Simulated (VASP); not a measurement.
## SrO: cell size against the level of theory

Which functional gives the lattice of SrO as experiment finds it, and is a dearer one worth its cost? The levels: PBE, LDA, r2SCAN and PBE + D3(BJ). LASPH is on for some levels and off for others; the table marks which. The start is a cell from a database of measured crystal structures.

Main program and level: VASP 6.6.1; PBE; plane waves and PAW (Sr_sv, O), in the first sound run; inputs show where later runs differ.

Report form: the programs' logs are mostly left out.

### Step 1. The starting structure

Before any relaxation, the start is as follows. It takes space group Fm-3m (No. 225, cubic). Conventional cell: a = 5.161 Å, b = 5.161 Å, c = 5.161 Å, α = 90.00°, β = 90.00°, γ = 90.00°. Sr has 6 O at 2.58 Å nearest. Nearest to O lie 6 Sr at 2.58 Å. Farther neighbours and most contacts between anions are not listed.

Coordinates:

```
Sr O
1.0
     0.00000    2.58066    2.58066
     2.58066    0.00000    2.58066
     2.58066    2.58066    0.00000
Sr O
1 1
Direct
  0.00000 0.00000 0.00000
  0.50000 0.50000 0.50000
```

### Step 2. Relaxation with PBE

Properties are meant for the cell that this level of theory prefers, so cell and atoms are relaxed first (ISIF = 3) until forces and stress are small; EDIFFG sets the threshold. PBE, the usual starting point, adds the gradient of the density.

File INCAR:

```
SYSTEM = SrO
PREC = Accurate
ENCUT = 560
EDIFF = 1E-06
NELM = 100
ISMEAR = -1
SIGMA = 0.05
LREAL = .FALSE.
ALGO = Normal
GGA = PE
NBANDS = 14
LORBIT = 11
LWAVE = .FALSE.
LCHARG = .FALSE.
KPAR = 2
IBRION = 2
NSW = 60
ISIF = 3
EDIFFG = -0.01
```

File POSCAR:

```
SrO
1.0
    0.0000000000      2.5806600000      2.5806600000
    2.5806600000      0.0000000000      2.5806600000
    2.5806600000      2.5806600000      0.0000000000
Sr O
1 1
Direct
    0.0000000000      0.0000000000      0.0000000000
    0.5000000000      0.5000000000      0.5000000000
```

File KPOINTS:

```
Automatic mesh
0
Gamma
9 9 9
0 0 0
```

PAW data sets: Sr_sv and O (PBE family, release 64).

The run is started by

```console
$ mpirun -np 2 vasp_std
```

The job ended after 24 s (2 MPI ranks of Intel Xeon Platinum 8488C (Sapphire Rapids), shared host; peak memory 0.33 GiB).

The gap is read on the k-mesh alone, so it is an upper bound where the band edges lie off the mesh. The run keeps the 48 symmetry operations of its start, so it cannot find a distortion of lower symmetry.

Step by step:

```tsv
step	energy less that of the first step (eV)	largest force (eV/Å)	pressure (GPa)	volume (Å³)
1	0.0000	0.0000	2.26	34.37
2	-0.0052	0.0000	-0.79	35.59
3	-0.0061	0.0000	0.01	35.25
```

```tsv
conventional cell, symmetrised	before	after	change
a (Å)	5.161	5.205	+0.8 %
b (Å)	5.161	5.205	+0.8 %
c (Å)	5.161	5.205	+0.8 %
volume (Å³/atom)	17.19	17.63	+2.6 %
```

The relaxed structure:

```cif
data_structure
_symmetry_space_group_name_H-M 'P 1'
_symmetry_Int_Tables_number 1
_cell_length_a 3.6805
_cell_length_b 3.6805
_cell_length_c 3.6805
_cell_angle_alpha 60.000
_cell_angle_beta 60.000
_cell_angle_gamma 60.000
_cell_volume 35.25
loop_
_atom_site_label
_atom_site_type_symbol
_atom_site_fract_x
_atom_site_fract_y
_atom_site_fract_z
_atom_site_occupancy
Sr1 Sr 0.00000 0.00000 0.00000 1
O2 O 0.50000 0.50000 0.50000 1
```

Numbers from this step:

```yaml
electrons: 16
bands: 14
irreducible_k_points: 35
symmetry_operations: 48
free_energy_toten: -12.05 eV
fermi_energy: 2.503 eV
pressure: 0.006997 GPa
metallic: no
valence_top_at_k: 0, 0, 0
conduction_bottom_at_k: 0.4444, 0.4444, 0
least_direct_gap_at_k: 0.4444, 0.4444, 0
scf_cycles_over_all_ionic_steps: 29
gap_on_the_k_mesh: 3.339 eV
least_direct_gap_on_the_k_mesh: 3.457 eV
```

It ends with forces that vanish by symmetry and a pressure of 0.01 GPa. The volume lies +2.6 % from that of the database's start. The conventional cell has a = 5.205 Å.

### Step 3. Relaxation with LDA

This step: LDA; plane waves and PAW (Sr_sv, O) (VASP 6.6.1).

LDA, the lowest rung, knows the local density alone.

INCAR, as its differences from that of step 2:

```diff
@@ -9,3 +9,3 @@
 ALGO = Normal
-GGA = PE
+GGA = CA
 NBANDS = 14
```

POSCAR is that of step 2.

KPOINTS is that of step 2.

The run is started by

```console
$ mpirun -np 2 vasp_std
```

Elapsed: 22 s, on 2 MPI ranks; peak memory 0.3 GiB.

The PAW data sets were made with PBE, though LDA sets exist; this is a small mismatch.

Relaxation path:

```tsv
step	energy less that of the first step (eV)	largest force (eV/Å)	pressure (GPa)	volume (Å³)
1	0.0000	0.0000	-4.51	34.37
2	-0.0184	0.0000	2.46	32.02
3	-0.0239	0.0000	-0.02	32.75
```

```tsv
conventional cell, symmetrised	before	after	change
a (Å)	5.161	5.079	-1.6 %
b (Å)	5.161	5.079	-1.6 %
c (Å)	5.161	5.079	-1.6 %
volume (Å³/atom)	17.19	16.37	-4.7 %
```

The relaxed structure:

```cif
data_structure
_symmetry_space_group_name_H-M 'P 1'
_symmetry_Int_Tables_number 1
_cell_length_a 3.5912
_cell_length_b 3.5912
_cell_length_c 3.5912
_cell_angle_alpha 60.000
_cell_angle_beta 60.000
_cell_angle_gamma 60.000
_cell_volume 32.75
loop_
_atom_site_label
_atom_site_type_symbol
_atom_site_fract_x
_atom_site_fract_y
_atom_site_fract_z
_atom_site_occupancy
Sr1 Sr 0.00000 0.00000 0.00000 1
O2 O 0.50000 0.50000 0.50000 1
```

This step gave:

| Property | Result |
| --- | --- |
| free energy (TOTEN) | -13.46 eV |
| Fermi energy | 2.443 eV |
| pressure | -0.01684 GPa |
| gap on the k-mesh | 3.128 eV |
| least direct gap on the k-mesh | 3.193 eV |

It ends at 16.37 Å³/atom, -4.7 % from the start, with -0.02 GPa left. The conventional cell has a = 5.079 Å.

### Step 4. Relaxation with r2SCAN

This step: r2SCAN; plane waves and PAW (Sr_sv, O) (VASP 6.6.1).

r2SCAN adds the kinetic-energy density, costs more than a GGA and is run with LASPH.

INCAR, as its differences from that of step 3:

```diff
@@ -9,3 +9,4 @@
 ALGO = Normal
-GGA = CA
+METAGGA = R2SCAN
+LASPH = .TRUE.
 NBANDS = 14
```

POSCAR is that of step 3.

KPOINTS is that of step 3.

The run is started by

```console
$ mpirun -np 2 vasp_std
```

Wall time 1.8 min (2 MPI ranks); peak memory 0.34 GiB; 3.6 min of CPU time.

The PAW data sets were made with PBE, which is usual practice but a small mismatch for other functionals.

The steps of the relaxation:

```tsv
step	energy less that of the first step (eV)	largest force (eV/Å)	pressure (GPa)	volume (Å³)
1	0.0000	0.0000	0.42	34.37
2	-0.0002	0.0000	-0.19	34.60
3	-0.0002	0.0000	0.00	34.53
```

```tsv
conventional cell, symmetrised	before	after	change
a (Å)	5.161	5.169	+0.1 %
b (Å)	5.161	5.169	+0.1 %
c (Å)	5.161	5.169	+0.1 %
volume (Å³/atom)	17.19	17.26	+0.4 %
```

The relaxed structure:

```xyz
2
Lattice="0.0000 2.5845 2.5845 2.5845 0.0000 2.5845 2.5845 2.5845 0.0000" Properties=species:S:1:pos:R:3 pbc="T T T"
Sr    0.0000    0.0000    0.0000
O     2.5845    2.5845    2.5845
```

It ends at 17.26 Å³/atom, +0.4 % from the start, with 0.00 GPa left. The conventional cell has a = 5.169 Å.

### Step 5. Relaxation with PBE + D3(BJ)

This step: PBE with D3(BJ); plane waves and PAW (Sr_sv, O) (VASP 6.6.1).

A dispersion term adds the long-range attraction that semilocal functionals lack. D3 with Becke-Johnson damping keeps a finite attraction at short range.

INCAR, as its differences from that of step 4:

```diff
@@ -9,4 +9,4 @@
 ALGO = Normal
-METAGGA = R2SCAN
-LASPH = .TRUE.
+GGA = PE
+IVDW = 12
 NBANDS = 14
```

POSCAR is that of step 4.

KPOINTS is that of step 4.

The run is started by

```console
$ mpirun -np 2 vasp_std
```

Wall time 13 s (2 MPI ranks); peak memory 0.33 GiB; 24 s of CPU time.

Little changed from the start: no atom moved by 0.005 Å and no cell edge by 0.1 %.

It ends at 17.19 Å³/atom, under 0.05 % from the start, with -0.09 GPa left. The conventional cell has a = 5.161 Å. Against plain PBE, the dispersion term moves a by -0.8 %.

### Step 6. The cells as a table

This step: relaxed cells at several levels; plane waves and PAW (VASP 6.6.1).

No new run; the numbers come from the runs before.

Lengths are those of the conventional cell; cost is the wall time of each run, as given at its step, times its ranks, without the set-up around it; LASPH differs between rows, which moves results and costs too. Results by level, by row:

```tsv
level	volume (Å³/atom)	change from the start (%)	a (Å)	cost (core minutes)	LASPH
PBE	17.63	2.6	5.205	0.8	off
LDA	16.37	-4.7	5.079	0.733	off
r2SCAN	17.26	0.4	5.169	3.64	on
PBE + D3(BJ)	17.19	0	5.161	0.427	off
```

### Step 7. What came out

```
volume, PBE          : 17.63 Å³/atom
volume, LDA          : 16.37 Å³/atom
volume, r2SCAN       : 17.26 Å³/atom
volume, PBE + D3(BJ) : 17.19 Å³/atom
```

What this shows: For SrO the levels give volumes between 16.37 Å³/atom (LDA) and 17.63 Å³/atom (PBE), a spread of 7.6 %, while the cost of the finished runs spans a factor of 8.5. Against the volume of the start, a cell from experiment, PBE + D3(BJ) comes nearest (under 0.05 %) and LDA lies farthest (-4.7 %); thermal expansion is in that cell alone. Within 2 % of it: r2SCAN and PBE + D3(BJ). The costs hold the number of ionic steps as well as the price of the functional. Adding D3(BJ) to PBE changes the volume by -2.5 % (a by -0.8 %). Within 0.02 Å all end in space group Fm-3m; the runs can't lower the symmetry of the start. LASPH is on for some levels and off for others, so differences between them are not the functional's alone. Each is a single relaxation on the plane waves of the start cell, so larger changes of volume carry a basis-set error that was not tested here. Zero-point and thermal expansion are not included.

[Lines on the potential files, build, host, timing and source positions are cut from VASP's logs without a mark.]

[Logs are printed without paths, hosts, clocks, repeated set-up lines and the standing remarks that a program may print on its own settings, such as how far it seeks lower states.]

[Hosts, paths, dates, database ids (printed as entryN), source tags and the programs' standing remarks are cut or masked in the printed files.]

[A measured line is paired with the nearest computed mode of its activity, which favours agreement.]

[In band tables of VASP the shares of atoms and orbitals are scaled to a sum of 1 inside the atoms' spheres.]
